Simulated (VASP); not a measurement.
# FeB2W2 (Immm) in VASP: a series of runs

FeB2W2 is run at these levels: PBEsol+D3(BJ), BLYP; tasks: single point.

Everything below comes from runs of VASP 6.6.1. Logs are shortened: lines on timing, memory, paths and dates and some standing lists are left out, and cuts for length are marked.

## 1. The cell of the first run

Symmetry: Immm, No. 71, orthorhombic system. The conventional cell has a = 3.122 Å, b = 4.515 Å, c = 7.025 Å, α = 90.00°, β = 90.00°, γ = 90.00°. Within 2.7 Å of Fe (site symmetry mmm) lie 4 B at 2.05 Å and 8 W at 2.60 to 2.67 Å. Within 2.5 Å of B (site symmetry m2m) lie 1 B at 1.87 Å and 2 Fe at 2.05 Å and 6 W at 2.31 to 2.47 Å. W (site symmetry mm2) has 6 B at 2.31 to 2.47 Å and 4 Fe at 2.60 to 2.67 Å and 7 W at 2.82 to 3.12 Å within 3.2 Å.

## 2. Single point, PBEsol+D3(BJ)

INCAR reads:

```
SYSTEM = FeB2W2
PREC = Accurate
ENCUT = 520
EDIFF = 1E-6
ISMEAR = 0
SIGMA = 0.1
LREAL = .FALSE.
LASPH = .TRUE.
NELM = 100
ALGO = Fast
ISIF = 2
LWAVE = .FALSE.
LCHARG = .FALSE.
GGA = PS
IVDW = 12
NBANDS = 29
```

KPOINTS reads:

```
regular mesh
0
G
  12 12 12
  0 0 0
```

POSCAR reads:

```
FeB2W2
1.0
   -1.5610821291      2.2574567693      3.5125373637
    1.5610821291     -2.2574567693      3.5125373637
    1.5610821291      2.2574567693     -3.5125373637
Fe B W
1 2 2
Direct
    0.0000000000      0.0000000000      0.0000000000
    0.7067782501      0.5000000000      0.2067782501
    0.2932217499      0.5000000000      0.7932217499
    0.7033295570      0.2033295570      0.5000000000
    0.2966704430      0.7966704430      0.5000000000
```

Potentials or basis: VASP PAW PBE potentials, release 64 (Fe, B, W_sv).

Started as:

```
> cat potpaw_PBE.64/Fe/POTCAR potpaw_PBE.64/B/POTCAR potpaw_PBE.64/W_sv/POTCAR > POTCAR
> mpirun -np 1 vasp_std > vasp.out
```

OUTCAR:

```text
SYSTEM = FeB2W2
   PREC = Accurate
   ENCUT = 520
   EDIFF = 1E-6
   ISMEAR = 0
   LREAL = .FALSE.
   LASPH = .TRUE.
   NELM = 100
   ISIF = 2
   GGA = PS
   IVDW = 12
 IVDW          = 12

 ion  position               nearest neighbor table
   1  0.000  0.000  0.000-   3 2.05   2 2.05   3 2.05   2 2.05   4 2.60   5 2.60   5 2.60   4 2.60
                             5 2.67   4 2.67   4 2.67   5 2.67
   2  0.707  0.500  0.207-   3 1.87   1 2.05   1 2.05   5 2.31   5 2.31   4 2.31   4 2.31   5 2.47
                             4 2.47
   3  0.293  0.500  0.793-   2 1.87   1 2.05   1 2.05   4 2.31   4 2.31   5 2.31   5 2.31   5 2.47
                             4 2.47
   4  0.703  0.203  0.500-   3 2.31   3 2.31   2 2.31   2 2.31   2 2.47   3 2.47   1 2.60   1 2.60
                             1 2.67   1 2.67   5 2.82   5 2.82   5 2.82   5 2.82   5 2.86
   5  0.297  0.797  0.500-   2 2.31   2 2.31   3 2.31   3 2.31   3 2.47   2 2.47   1 2.60   1 2.60
                             1 2.67   1 2.67   4 2.82   4 2.82   4 2.82   4 2.82   4 2.86

  LATTYP: Found a body centered orthorhombic cell.
 ALAT       =     3.1221642582
 B/A-ratio  =     1.4460845635
 C/A-ratio  =     2.2500657065

  Lattice vectors:

 A1 = (  -1.5610821291,   2.2574567693,   3.5125373637)
 A2 = (   1.5610821291,  -2.2574567693,   3.5125373637)
 A3 = (   1.5610821291,   2.2574567693,  -3.5125373637)

Analysis of symmetry for initial positions (statically):
=====================================================================
 Subroutine PRICEL returns:
 Original cell was already a primitive cell.

 Routine SETGRP: Setting up the symmetry group for a
 body centered orthorhombic supercell.

 Subroutine GETGRP returns: Found  8 space group operations
 (whereof  8 operations were pure point group operations)
 out of a pool of  8 trial point group operations.

The static configuration has the point symmetry D_2h.

Analysis of symmetry for dynamics (positions and initial velocities):
=====================================================================
 Subroutine PRICEL returns:
 Original cell was already a primitive cell.

 Routine SETGRP: Setting up the symmetry group for a
 body centered orthorhombic supercell.

 Subroutine GETGRP returns: Found  8 space group operations
 (whereof  8 operations were pure point group operations)
 out of a pool of  8 trial point group operations.

The dynamic configuration has the point symmetry D_2h.

 Subroutine INISYM returns: Found  8 space group operations
 (whereof  8 operations are pure point group operations),
 and found     1 'primitive' translations

----------------------------------------------------------------------------------------

                                     Primitive cell

  volume of cell :      49.5138

  direct lattice vectors                    reciprocal lattice vectors
    -1.561082129  2.257456769  3.512537364     0.000000000  0.221488184  0.142347240
     1.561082129 -2.257456769  3.512537364     0.320290644  0.000000000  0.142347240
     1.561082129  2.257456769 -3.512537364     0.320290644  0.221488184  0.000000000

  length of vectors
     4.457690793  4.457690793  4.457690793     0.263286446  0.350497979  0.389413806

  position of ions in fractional coordinates (direct lattice)
     0.000000000  0.000000000  0.000000000
     0.706778250  0.500000000  0.206778250
     0.293221750  0.500000000  0.793221750
     0.703329557  0.203329557  0.500000000
     0.296670443  0.796670443  0.500000000

  ion indices of the primitive-cell ions
   primitive index   ion index
                 1           1
                 2           2
                 3           3
                 4           4
                 5           5

----------------------------------------------------------------------------------------

 KPOINTS: regular mesh

Automatic generation of k-mesh.
 Grid dimensions read from file:
 generate k-points for:   12   12   12

 Generating k-lattice:

  Cartesian coordinates                     Fractional coordinates (reciprocal lattice)
     0.000000000  0.018457349  0.011862270     0.083333333  0.000000000  0.000000000
     0.026690887  0.000000000  0.011862270     0.000000000  0.083333333  0.000000000
     0.026690887  0.018457349  0.000000000     0.000000000  0.000000000  0.083333333

  Length of vectors
     0.021940537  0.029208165  0.032451150

  Shift w.r.t. Gamma in fractional coordinates (k-lattice)
     0.000000000  0.000000000  0.000000000

 Subroutine IBZKPT returns following result:
 ===========================================

 Found    280 irreducible k-points:

 Following reciprocal coordinates:
            Coordinates               Weight
  0.000000  0.000000  0.000000      1.000000
  0.083333 -0.000000  0.000000      4.000000
  0.166667  0.000000  0.000000      4.000000
  0.250000 -0.000000  0.000000      4.000000
  0.333333 -0.000000  0.000000      4.000000
  0.416667 -0.000000  0.000000      4.000000
[... 16 lines left out ...]
  0.250000  0.166667  0.000000      8.000000
  0.333333  0.166667  0.000000      8.000000
 [... further k-points ...]
   k-points           NKPTS =    280   k-points in BZ     NKDIM =    280   number of bands    NBANDS=     29
   number of dos      NEDOS =    301   number of ions     NIONS =      5
   total plane-waves  NPLWV =  46656
   dimension x,y,z NGX =    36 NGY =   36 NGZ =   36
   dimension x,y,z NGXF=    72 NGYF=   72 NGZF=   72
   ions per type =               1   2   2
   NGX,Y,Z   is equivalent  to a cutoff of  13.43, 13.43, 13.43 a.u.
   NGXF,Y,Z  is equivalent  to a cutoff of  26.85, 26.85, 26.85 a.u.
 SYSTEM =  FeB2W2
   PREC   = accura    normal or accurate (medium, high low for compatibility)
   ISTART =      0    job   : 0-new  1-cont  2-samecut
   ICHARG =      2    charge: 1-file 2-atom 10-const
   ISPIN  =      1    spin polarized calculation?
   LNONCOLLINEAR =      F non collinear calculations
   LSORBIT =      F    spin-orbit coupling
   LASPH  =      T    aspherical Exc in radial PAW
   ENCUT  =  520.0 eV  38.22 Ry    6.18 a.u.   8.29  8.29  8.29*2*pi/ulx,y,z
   NELM   =    100;   NELMIN=  2; NELMDL= -5     # of ELM steps
   EDIFF  = 0.1E-05   stopping-criterion for ELM
   LREAL  =      F    real-space projection
   EDIFFG = 0.1E-04   stopping-criterion for IOM
   NSW    =      0    number of steps for IOM
   IBRION =     -1    ionic relax: 0-MD 1-quasi-New 2-CG
   NFREE  =      0    steps in history (QN), initial steepest desc. (CG)
   ISIF   =      2    stress and relaxation
   ISYM   =      2    0-nonsym 1-usesym 2-fastsym
   POTIM  = 0.5000    time-step for ionic-motion
   TEBEG  =    0.0;   TEEND  =   0.0 temperature during run
   PSTRESS=    0.0 pullay stress
   NELECT =      42.0000    total number of electrons
   NUPDOWN=      -1.0000    fix difference up-down
   EMIN   =  10.00;   EMAX   =-10.00  energy-range for DOS
   EFERMI =   0.00;   METHOD = LEGACY
   ISMEAR =     0;   SIGMA  =   0.10  broadening in eV -4-tet -1-fermi 0-gaus
   EFERMI_NEDOS =   21; number of points for ismear=-14 and -15
   IALGO  =     68    algorithm
   IMIX   =      4    mixing-type and parameters
     AMIX     =   0.40;   BMIX     =  1.00
     AMIX_MAG =   1.60;   BMIX_MAG =  1.00
  volume/ion in A,a.u.               =       9.90        66.83
  Fermi-wavevector in a.u.,A,eV,Ry     =   1.549706  2.928519 32.675583  2.401588
  Thomas-Fermi vector in A             =   2.654474
   LORBIT       =      0    0 simple, 1 ext, 2 COOP (PROOUT), +10 PAW based schemes
   GGA     = PS    functional components
   LHFCALC =     F    Hartree Fock is set to
   AEXX    =    0.0000 exact exchange contribution
   IVDW    =    12    specifies the selected vdW correction
   LEPSILON=     F    determine dielectric tensor
   LRPA    =     F    only Hartree local field effects (RPA)
 non-spin polarized calculation
 RMM-DIIS sequential band-by-band and
 Gauss-broadening in eV      SIGMA  =   0.10
  energy-cutoff  :      520.00
  volume of cell :       49.51
 maximum number of plane-waves:      1359
 NGX is ok and might be reduce to    36
   NGX = 17   NGY = 17   NGZ = 17

 number of electron      42.0000002 magnetization

 Free energy of the ion-electron system (eV)
  ---------------------------------------------------
  ext. energy  EPLUGINS =         0.00000000
  ---------------------------------------------------
  free energy    TOTEN  =       -53.07868053 eV

  energy without entropy =      -53.06670318  energy(sigma->0) =      -53.07269185

 E-fermi :  11.0714     XC(G=0): -14.0812

 val. band max:       11.0706858051   @ k =  -0.0000   0.0833   0.0000
 cond. band min:      11.0745277123   @ k =  -0.2500  -0.2500   0.1667
 fundamental gap:      0.0038419072
 Fermi energy:        11.0714356299

 k-point     1 :       0.0000    0.0000    0.0000
  band No.  band energies     occupation
      1     -63.1303      2.00000
      2     -63.0284      2.00000
      3     -27.7394      2.00000
      4     -27.5814      2.00000
      5     -27.3478      2.00000
      6     -27.3170      2.00000
[... 21 lines left out ...]
     28      16.8740      0.00000
     29      19.1913      0.00000

 k-point     2 :       0.0833   -0.0000    0.0000
  band No.  band energies     occupation
      1     -63.1286      2.00000
      2     -63.0301      2.00000
      3     -27.7295      2.00000
      4     -27.5858      2.00000
      5     -27.3433      2.00000
      6     -27.3120      2.00000
[... 21 lines left out ...]
     28      16.8340      0.00000
     29      18.2324      0.00000

 k-point     3 :       0.1667    0.0000    0.0000
  band No.  band energies     occupation
      1     -63.1237      2.00000
      2     -63.0350      2.00000
      3     -27.7026      2.00000
      4     -27.5950      2.00000
      5     -27.3301      2.00000
      6     -27.2995      2.00000
[... 21 lines left out ...]
     28      16.6527      0.00000
     29      18.0033      0.00000

 k-point     4 :       0.2500   -0.0000    0.0000
  band No.  band energies     occupation
      1     -63.1159      2.00000
      2     -63.0428      2.00000
      3     -27.6722      2.00000
      4     -27.5936      2.00000
      5     -27.3091      2.00000
      6     -27.2850      2.00000
[... 21 lines left out ...]
     28      16.3395      0.00000
     29      17.4144      0.00000

 k-point     5 :       0.3333   -0.0000    0.0000
  band No.  band energies     occupation
      1     -63.1060      2.00000
      2     -63.0527      2.00000
      3     -27.6635      2.00000
      4     -27.5584      2.00000
      5     -27.2819      2.00000
      6     -27.2741      2.00000
[... 21 lines left out ...]
     28      16.0494      0.00000
     29      16.9248      0.00000
[... 510 lines left out ...]
     28      16.8774      0.00000
     29      17.4711      0.00000

 k-point    22 :       0.1667    0.1667    0.0000
  band No.  band energies     occupation
      1     -63.1132      2.00000
      2     -63.0399      2.00000
      3     -27.6773      2.00000
      4     -27.6017      2.00000
      5     -27.3937      2.00000
      6     -27.2682      2.00000
[... 21 lines left out ...]
     28      16.5592      0.00000
     29      17.6827      0.00000

 k-point    23 :       0.2500    0.1667    0.0000
  band No.  band energies     occupation
      1     -63.1058      2.00000
      2     -63.0473      2.00000
      3     -27.6739      2.00000
      4     -27.5972      2.00000
      5     -27.3777      2.00000
      6     -27.2627      2.00000
[... 21 lines left out ...]
     28      16.4982      0.00000
     29      17.9169      0.00000

 k-point    24 :       0.3333    0.1667    0.0000
  band No.  band energies     occupation
      1     -63.0967      2.00000
      2     -63.0564      2.00000
      3     -27.6730      2.00000
      4     -27.5759      2.00000
      5     -27.3923      2.00000
      6     -27.2615      2.00000
[... 21 lines left out ...]
     28      16.3533      0.00000
     29      17.8447      0.00000

 [... further k-points ...]

------------------------ aborting loop because EDIFF is reached ----------------------------------------

 Edisp (eV)   -2.43015

 E8    (eV) :    -1.6721

  FORCE on cell =-STRESS in cart. coord.  units (eV):
  Direction    XX          YY          ZZ          XY          YZ          ZX
  --------------------------------------------------------------------------------------
  -------------------------------------------------------------------------------------
  Total       0.28998     0.31186     0.23387     0.00000     0.00000     0.00000
  in kB       9.38310    10.09127     7.56765     0.00000     0.00000     0.00000
  external pressure =        9.01 kB  Pullay stress =        0.00 kB

 VOLUME and BASIS-vectors are now :
 -----------------------------------------------------------------------------
  energy-cutoff  :      520.00
  volume of cell :       49.51
      direct lattice vectors                 reciprocal lattice vectors
    -1.561082129  2.257456769  3.512537364     0.000000000  0.221488184  0.142347240
     1.561082129 -2.257456769  3.512537364     0.320290644  0.000000000  0.142347240
     1.561082129  2.257456769 -3.512537364     0.320290644  0.221488184  0.000000000

 POSITION                                       TOTAL-FORCE (eV/Angst)
 -----------------------------------------------------------------------------------
      0.00000      0.00000      0.00000         0.000000     -0.000000      0.000000
      0.00000      0.93359      3.51254         0.000000     -0.014762     -0.000000
      1.56108      1.32387      0.00000         0.000000      0.014762      0.000000
     -0.00000      2.25746      1.42841         0.000000      0.000000      0.011628
      1.56108      0.00000      2.08413        -0.000000     -0.000000     -0.011628
 -----------------------------------------------------------------------------------
    total drift:                               -0.000000     -0.000000      0.000000

  FREE ENERGIE OF THE ION-ELECTRON SYSTEM (eV)
  ---------------------------------------------------
  free  energy   TOTEN  =       -55.5088297885 eV

  energy  without entropy=      -55.4968524406  energy(sigma->0) =      -55.50284111
```

It took 4.7 min on 1 thread of Intel Xeon 6975P-C (Granite Rapids), shared host; peak memory 0.51 GiB.

What came out:

- Free energy: -55.5088 eV
- Pressure: 0.9 GPa
- Largest force: 0.015 eV/Å
- Band gap on the k mesh: zero (bands 21 and 22 overlap by 1.07 eV)
- Dispersion energy per atom: -0.486 eV

Forces in eV/Å, atoms in the order of the input:
```
Fe   0.000  0.000  0.000
B    0.000 -0.015  0.000
B    0.000  0.015  0.000
W    0.000  0.000  0.012
W    0.000  0.000 -0.012
```

Levels at points of the mesh, in eV from the Fermi level:
```
           k point  band 18  band 19  band 20  band 21  band 22  band 23  band 24  band 25
(0.00, 0.00, 0.00)    -2.33    -1.91    -0.61    -0.31     0.25     2.54     2.98     3.59
(0.50, 0.00, 0.00)    -2.46    -2.29    -1.00     0.49     0.95     0.99     1.64     1.78
(0.00, 0.50, 0.00)    -2.47    -1.51    -0.90    -0.50     0.28     2.68     2.76     3.37
(0.50, 0.50, 0.00)    -2.59    -1.32    -0.61    -0.59     1.10     1.73     2.43     2.45
(0.50, 0.50, 0.50)    -2.12    -1.75    -0.90    -0.22     0.19     0.42     0.47     2.06
```

Caveat: the PAW data sets were made with another functional, which shifts forces and pressure a little; spin-orbit coupling is left out, which moves the levels of the heavy elements; the run has no spin polarisation.

## 3. Single point, BLYP

This run uses another cell than the first one, of 10.71 Å³/atom.

INCAR reads:

```
SYSTEM = FeB2W2
  AGGAC = 1.0
  AGGAX = 1.0
  ALDAC = 0.0
  ALDAX = 1.0
  ALGO = Fast
  EDIFF = 1E-6
  ENCUT = 520
  GGA = B5
  ISIF = 2
  ISMEAR = 0
  LASPH = .TRUE.
  LCHARG = .TRUE.
  LELF = .TRUE.
  LREAL = .FALSE.
  LVHAR = .TRUE.
  LWAVE = .FALSE.
  NBANDS = 29
  NELM = 100
  PREC = Accurate
  SIGMA = 0.1
```

KPOINTS reads:

```
k-points
0
G
  12 12 12
  0 0 0
```

POSCAR reads:

```
FeB2W2
1.0
   -1.5979860707      2.3176877360      3.6159660408
    1.5979860707     -2.3176877360      3.6159660408
    1.5979860707      2.3176877360     -3.6159660408
Fe B W
1 2 2
Direct
    0.0000000000      0.0000000000      0.0000000000
    0.7020358355      0.5000000000      0.2020358355
    0.2979641645      0.5000000000      0.7979641645
    0.7024842530      0.2024842530      0.5000000000
    0.2975157470      0.7975157470      0.5000000000
```

Potentials or basis: VASP PAW PBE potentials, release 64 (Fe, B, W_sv).

Started as:

```
> cat potpaw_PBE.64/Fe/POTCAR potpaw_PBE.64/B/POTCAR potpaw_PBE.64/W_sv/POTCAR > POTCAR
> mpirun -np 1 vasp_std > vasp.out
```

Run time: 6.6 min. Hardware: 1 thread of Intel Xeon 6975P-C (Granite Rapids), shared host; peak memory 0.53 GiB.

Results (log left out):

```
Free energy            : -43.2393 eV
Pressure               : 1.4 GPa
Largest force          : 0.020 eV/Å
Band gap on the k mesh : zero (bands 21 and 22 overlap by 0.92 eV)
```

Forces on the atoms (eV/Å):
```
Fe   0.000  0.000  0.000
B    0.000 -0.011  0.000
B    0.000  0.011  0.000
W    0.000  0.000  0.020
W    0.000  0.000 -0.020
```

Stress tensor (GPa, compression positive):
```
1.36 0.00 0.00
0.00 1.44 0.00
0.00 0.00 1.30
```

Levels at points of the mesh, in eV from the Fermi level:
```tsv
k point	band 18	band 19	band 20	band 21	band 22	band 23	band 24	band 25
(0.00, 0.00, 0.00)	-2.04	-1.65	-0.58	-0.27	0.23	2.16	2.61	3.13
(0.50, 0.00, 0.00)	-2.13	-2.04	-0.92	0.40	0.82	0.87	1.43	1.59
(0.00, 0.50, 0.00)	-2.15	-1.35	-0.80	-0.40	0.23	2.33	2.44	2.95
(0.50, 0.50, 0.00)	-2.33	-1.15	-0.54	-0.46	0.98	1.51	2.16	2.18
(0.50, 0.50, 0.50)	-1.87	-1.58	-0.77	-0.21	0.14	0.44	0.46	2.06
```

Caveat: the PAW data sets were made with another functional, which shifts forces and pressure a little; spin-orbit coupling is left out, which moves the levels of the heavy elements; the run has no spin polarisation.
